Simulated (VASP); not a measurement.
# TaIn2S2 in VASP: convergence with ENCUT

Aim: find how far ENCUT must go before the results for TaIn2S2 settle, at PBE. This setting moves, with any that are tied to it; all else stays.

Everything below comes from runs of VASP 6.6.1. Logs are shortened: lines on timing, memory, paths and dates and some standing lists are left out, and cuts for length are marked.

## 1. The structure

The cell holds a slab with vacuum, 5 atoms: a = 3.316 Å, b = 3.316 Å, c = 23.830 Å, α = 90.00°, β = 90.00°, γ = 120.00°.

## 2. With ENCUT 200 eV

The input, INCAR:

```
SYSTEM = TaIn2S2
PREC = Accurate
ENCUT = 200
EDIFF = 1E-6
ISMEAR = 0
SIGMA = 0.02
LREAL = .FALSE.
LASPH = .TRUE.
NELM = 100
ALGO = Normal
ISIF = 2
LWAVE = .FALSE.
LCHARG = .FALSE.
GGA = PE
```

The input, KPOINTS:

```
regular mesh
0
G
  7 7 1
  0 0 0
```

The input, POSCAR:

```
TaIn2S2
1.0
    3.3157507391      0.0000000000      0.0000000000
   -1.6578753696      2.8715243727      0.0000000000
    0.0000000000      0.0000000000     23.8304061700
In S Ta
2 2 1
Direct
    0.6666666700      0.3333333400      0.3147239685
    0.6666666700      0.3333333400      0.6852760315
    0.6666666700      0.3333333400      0.4348229529
    0.6666666700      0.3333333400      0.5651770471
    0.0000000000      0.0000000000      0.5000000000
```

Potentials or basis: VASP PAW PBE potentials, release 64 (In_d, S, Ta_pv).

On the command line:

```bash
$ cat potpaw_PBE.64/In_d/POTCAR potpaw_PBE.64/S/POTCAR potpaw_PBE.64/Ta_pv/POTCAR > POTCAR
$ mpirun -np 1 vasp_std > vasp.out
```

OUTCAR:

```text
SYSTEM = TaIn2S2
   PREC = Accurate
   ENCUT = 200
   EDIFF = 1E-6
   ISMEAR = 0
   LREAL = .FALSE.
   LASPH = .TRUE.
   NELM = 100
   ISIF = 2
   GGA = PE

 Found      8 irreducible k-points:

 Following reciprocal coordinates:
            Coordinates               Weight
  0.000000  0.000000  0.000000      1.000000
  0.142857 -0.000000  0.000000      6.000000
  0.285714 -0.000000  0.000000      6.000000
  0.428571 -0.000000  0.000000      6.000000
  0.142857  0.142857  0.000000      6.000000
  0.285714  0.142857  0.000000     12.000000
   k-points           NKPTS =      8   k-points in BZ     NKDIM =      8   number of bands    NBANDS=     29
   number of dos      NEDOS =    301   number of ions     NIONS =      5
   total plane-waves  NPLWV =  28672
   dimension x,y,z NGX =    16 NGY =   16 NGZ =  112
   dimension x,y,z NGXF=    32 NGYF=   32 NGZF=  224
   ions per type =               2   2   1
   NGX,Y,Z   is equivalent  to a cutoff of   8.02,  8.02,  7.81 a.u.
   NGXF,Y,Z  is equivalent  to a cutoff of  16.04, 16.04, 15.63 a.u.
 SYSTEM =  TaIn2S2
   PREC   = accura    normal or accurate (medium, high low for compatibility)
   ISTART =      0    job   : 0-new  1-cont  2-samecut
   ICHARG =      2    charge: 1-file 2-atom 10-const
   ISPIN  =      1    spin polarized calculation?
   LNONCOLLINEAR =      F non collinear calculations
   LSORBIT =      F    spin-orbit coupling
   LASPH  =      T    aspherical Exc in radial PAW
   ENCUT  =  200.0 eV  14.70 Ry    3.83 a.u.   3.82  3.82 27.48*2*pi/ulx,y,z
   NELM   =    100;   NELMIN=  2; NELMDL= -5     # of ELM steps
   EDIFF  = 0.1E-05   stopping-criterion for ELM
   LREAL  =      F    real-space projection
   EDIFFG = 0.1E-04   stopping-criterion for IOM
   NSW    =      0    number of steps for IOM
[... 38 lines left out ...]
  ---------------------------------------------------
  ext. energy  EPLUGINS =         0.00000000
  ---------------------------------------------------
  free energy    TOTEN  =       -28.14633430 eV

  energy without entropy =      -28.14580332  energy(sigma->0) =      -28.14606881

 E-fermi :   1.5159     XC(G=0):  -5.7066

 val. band max:        1.2159156288   @ k =   0.2857   0.2857   0.0000
 cond. band min:       1.5354980507   @ k =   0.2857   0.2857   0.0000
 fundamental gap:      0.3195824219
 Fermi energy:         1.5159395602

 k-point     1 :       0.0000    0.0000    0.0000
  band No.  band energies     occupation
      1     -33.2054      2.00000
      2     -33.0605      2.00000
      3     -33.0605      2.00000
      4     -13.6479      2.00000
      5     -13.5216      2.00000
      6     -13.3902      2.00000
[... 181 lines left out ...]
     28       3.9581      0.00000
     29       4.7634      0.00000

 [... further k-points ...]

------------------------ aborting loop because EDIFF is reached ----------------------------------------

  FORCE on cell =-STRESS in cart. coord.  units (eV):
  Direction    XX          YY          ZZ          XY          YZ          ZX
  --------------------------------------------------------------------------------------
  -------------------------------------------------------------------------------------
  Total       -8.5646581     -8.5646581     -9.9582636      0.0000000     -0.0000000     -0.0000000
  in kB      -60.4776333    -60.4776333    -70.3183017      0.0000000     -0.0000000     -0.0000000
  external PRESSURE =     -63.7578561 kB  Pullay stress =       0.0000000 kB

 VOLUME and BASIS-vectors are now :
 -----------------------------------------------------------------------------
  energy-cutoff  :      200.00
  volume of cell :      226.90
      direct lattice vectors                 reciprocal lattice vectors
     3.315750739  0.000000000  0.000000000     0.301590825  0.174123544  0.000000000
    -1.657875370  2.871524373  0.000000000     0.000000000  0.348247088  0.000000000
     0.000000000  0.000000000 23.830406170     0.000000000  0.000000000  0.041963196

 POSITION                                       TOTAL-FORCE (eV/Angst)
 -----------------------------------------------------------------------------------
      1.65788      0.95717      7.50000        -0.000000     -0.000000      0.210680
      1.65788      0.95717     16.33041         0.000000     -0.000000     -0.210680
      1.65788      0.95717     10.36201        -0.000000      0.000000     -0.438734
      1.65788      0.95717     13.46840         0.000000     -0.000000      0.438734
      0.00000      0.00000     11.91520        -0.000000     -0.000000      0.000000
 -----------------------------------------------------------------------------------
    total drift:                                0.000013     -0.000043      0.000000

  FREE ENERGIE OF THE ION-ELECTRON SYSTEM (eV)
  ---------------------------------------------------
  free  energy   TOTEN  =       -28.1463342990 eV

  energy  without entropy=      -28.1458033184  energy(sigma->0) =      -28.14606881
```

OSZICAR:

```text
N       E                     dE             d eps       ncg     rms          rms(c)
DAV:   1     0.264057605978E+03    0.26406E+03   -0.15986E+04   600   0.762E+02
DAV:   2    -0.943756261419E+01   -0.27350E+03   -0.26725E+03   549   0.275E+02
DAV:   3    -0.291030453451E+02   -0.19665E+02   -0.19347E+02   547   0.811E+01
[... 17 lines left out ...]
DAV:  21    -0.281463128593E+02   -0.34588E-04   -0.35978E-06   438   0.136E-02    0.798E-03
DAV:  22    -0.281463285589E+02   -0.15700E-04   -0.12816E-06   372   0.872E-03    0.659E-03
DAV:  23    -0.281463309536E+02   -0.23946E-05   -0.42491E-07   333   0.362E-03    0.327E-03
DAV:  24    -0.281463340256E+02   -0.30720E-05   -0.35780E-07   338   0.347E-03    0.612E-04
DAV:  25    -0.281463342990E+02   -0.27343E-06   -0.85219E-08   302   0.206E-03
   1 F= -.28146334E+02 E0= -.28146069E+02  d E =-.530981E-03
```

stdout:

```text
POSCAR found type information on POSCAR InS Ta
 POSCAR found :  3 types and       5 ions
 scaLAPACK will be used
 LDA part: xc-table for (Slater+PW92), standard interpolation
 POSCAR, INCAR and KPOINTS ok, starting setup
 FFT: planning ... GRIDC
 FFT: planning ... GRID_SOFT
 FFT: planning ... GRID
 WAVECAR not read
 entering main loop
```

Run time: 13 s. Hardware: 1 thread of Intel Xeon 6975P-C (Granite Rapids), shared host; peak memory 0.16 GiB.

Results:

| Item | Value |
| --- | --- |
| Free energy | -28.1463 eV |
| Largest force | 0.439 eV/Å |
| Band gap on the k mesh | none (metal or under the smearing width) |

## 3. With ENCUT 250 eV

Edit INCAR of step 2 so:

```diff
@@ -2,3 +2,3 @@
 PREC = Accurate
-ENCUT = 200
+ENCUT = 250
 EDIFF = 1E-6
```

KPOINTS is that of step 2.

POSCAR is that of step 2.

Potentials or basis: VASP PAW PBE potentials, release 64 (In_d, S, Ta_pv).

On the command line:

```bash
$ cat potpaw_PBE.64/In_d/POTCAR potpaw_PBE.64/S/POTCAR potpaw_PBE.64/Ta_pv/POTCAR > POTCAR
$ mpirun -np 1 vasp_std > vasp.out
```

Wall time 20 s (1 thread of Intel Xeon 6975P-C (Granite Rapids), shared host); peak memory 0.19 GiB.

Results:

* Free energy: -28.4579 eV
* Largest force: 0.437 eV/Å
* Band gap on the k mesh: none (metal or under the smearing width)

## 4. With ENCUT 300 eV

Edit INCAR of step 3 so:

```diff
@@ -2,3 +2,3 @@
 PREC = Accurate
-ENCUT = 250
+ENCUT = 300
 EDIFF = 1E-6
```

KPOINTS is that of step 3.

POSCAR is that of step 3.

On the command line:

```bash
$ cat potpaw_PBE.64/In_d/POTCAR potpaw_PBE.64/S/POTCAR potpaw_PBE.64/Ta_pv/POTCAR > POTCAR
$ mpirun -np 1 vasp_std > vasp.out
```

It took 26 s on 1 thread of Intel Xeon 6975P-C (Granite Rapids), shared host; peak memory 0.22 GiB.

Results:

```
Free energy            : -28.4800 eV
Largest force          : 0.424 eV/Å
Band gap on the k mesh : none (metal or under the smearing width)
```

## 5. With ENCUT 350 eV

Edit INCAR of step 4 so:

```diff
@@ -2,3 +2,3 @@
 PREC = Accurate
-ENCUT = 300
+ENCUT = 350
 EDIFF = 1E-6
```

KPOINTS is that of step 4.

POSCAR is that of step 4.

On the command line:

```bash
$ cat potpaw_PBE.64/In_d/POTCAR potpaw_PBE.64/S/POTCAR potpaw_PBE.64/Ta_pv/POTCAR > POTCAR
$ mpirun -np 1 vasp_std > vasp.out
```

It took 31 s on 1 thread of Intel Xeon 6975P-C (Granite Rapids), shared host; peak memory 0.24 GiB.

Results:

```yaml
Free_energy: -28.4893 eV
Largest_force: 0.414 eV/Å
Band_gap_on_the_k_mesh: none (metal or under the smearing width)
```

## 6. With ENCUT 400 eV

Edit INCAR of step 5 so:

```diff
@@ -2,3 +2,3 @@
 PREC = Accurate
-ENCUT = 350
+ENCUT = 400
 EDIFF = 1E-6
```

KPOINTS is that of step 5.

POSCAR is that of step 5.

Potentials or basis: VASP PAW PBE potentials, release 64 (In_d, S, Ta_pv).

On the command line:

```bash
$ cat potpaw_PBE.64/In_d/POTCAR potpaw_PBE.64/S/POTCAR potpaw_PBE.64/Ta_pv/POTCAR > POTCAR
$ mpirun -np 1 vasp_std > vasp.out
```

Run time: 33 s. Hardware: 1 thread of Intel Xeon 6975P-C (Granite Rapids), shared host; peak memory 0.29 GiB.

Results:

```yaml
Free_energy: -28.4945 eV
Largest_force: 0.413 eV/Å
Band_gap_on_the_k_mesh: none (metal or under the smearing width)
```

## 7. With ENCUT 450 eV

Edit INCAR of step 6 so:

```diff
@@ -2,3 +2,3 @@
 PREC = Accurate
-ENCUT = 400
+ENCUT = 450
 EDIFF = 1E-6
```

KPOINTS is that of step 6.

POSCAR is that of step 6.

On the command line:

```bash
$ cat potpaw_PBE.64/In_d/POTCAR potpaw_PBE.64/S/POTCAR potpaw_PBE.64/Ta_pv/POTCAR > POTCAR
$ mpirun -np 1 vasp_std > vasp.out
```

Wall time 44 s (1 thread of Intel Xeon 6975P-C (Granite Rapids), shared host); peak memory 0.3 GiB.

What came out:

```yaml
Free_energy: -28.4955 eV
Largest_force: 0.411 eV/Å
Band_gap_on_the_k_mesh: none (metal or under the smearing width)
```

## 8. With ENCUT 500 eV

Edit INCAR of step 7 so:

```diff
@@ -2,3 +2,3 @@
 PREC = Accurate
-ENCUT = 450
+ENCUT = 500
 EDIFF = 1E-6
```

KPOINTS is that of step 7.

POSCAR is that of step 7.

On the command line:

```bash
$ cat potpaw_PBE.64/In_d/POTCAR potpaw_PBE.64/S/POTCAR potpaw_PBE.64/Ta_pv/POTCAR > POTCAR
$ mpirun -np 1 vasp_std > vasp.out
```

It took 50 s on 1 thread of Intel Xeon 6975P-C (Granite Rapids), shared host; peak memory 0.33 GiB.

What came out:

- Free energy: -28.4955 eV
- Largest force: 0.411 eV/Å
- Band gap on the k mesh: none (metal or under the smearing width)

## 9. With ENCUT 600 eV

Edit INCAR of step 8 so:

```diff
@@ -2,3 +2,3 @@
 PREC = Accurate
-ENCUT = 500
+ENCUT = 600
 EDIFF = 1E-6
```

KPOINTS is that of step 8.

POSCAR is that of step 8.

Potentials or basis: VASP PAW PBE potentials, release 64 (In_d, S, Ta_pv).

On the command line:

```bash
$ cat potpaw_PBE.64/In_d/POTCAR potpaw_PBE.64/S/POTCAR potpaw_PBE.64/Ta_pv/POTCAR > POTCAR
$ mpirun -np 1 vasp_std > vasp.out
```

Wall time 77 s (1 thread of Intel Xeon 6975P-C (Granite Rapids), shared host); peak memory 0.41 GiB.

Results:

```
Free energy            : -28.4968 eV
Largest force          : 0.410 eV/Å
Band gap on the k mesh : none (metal or under the smearing width)
```

## 10. With ENCUT 800 eV

Edit INCAR of step 9 so:

```diff
@@ -2,3 +2,3 @@
 PREC = Accurate
-ENCUT = 600
+ENCUT = 800
 EDIFF = 1E-6
```

KPOINTS is that of step 9.

POSCAR is that of step 9.

On the command line:

```bash
$ cat potpaw_PBE.64/In_d/POTCAR potpaw_PBE.64/S/POTCAR potpaw_PBE.64/Ta_pv/POTCAR > POTCAR
$ mpirun -np 1 vasp_std > vasp.out
```

Wall time 1.9 min (1 thread of Intel Xeon 6975P-C (Granite Rapids), shared host); peak memory 0.57 GiB.

The run converged. Its results:

```yaml
Free_energy: -28.4971 eV
Largest_force: 0.410 eV/Å
Band_gap_on_the_k_mesh: none (metal or under the smearing width)
```

## 11. Result

```tsv
ENCUT	energy less the tightest run, at zero smearing (meV/atom)	largest force (eV/Å)	SCF cycles	CPU time (s)	peak memory (GiB)
200 eV	70.15	0.439	25	13	0.16
250 eV	7.83	0.437	25	20	0.19
300 eV	3.43	0.424	25	26	0.22
350 eV	1.56	0.414	27	31	0.24
400 eV	0.52	0.413	19	32	0.29
450 eV	0.32	0.411	25	43	0.3
500 eV	0.31	0.411	25	50	0.33
600 eV	0.06	0.410	25	77	0.41
800 eV	0.00	0.410	24	120	0.57
```

Against the tightest run, the energy stays within 1 meV/atom from 400 eV on; the largest force stays within 0.005 eV/Å from 350 eV on. The tightest run that finished is the yardstick and may itself not be fully converged.
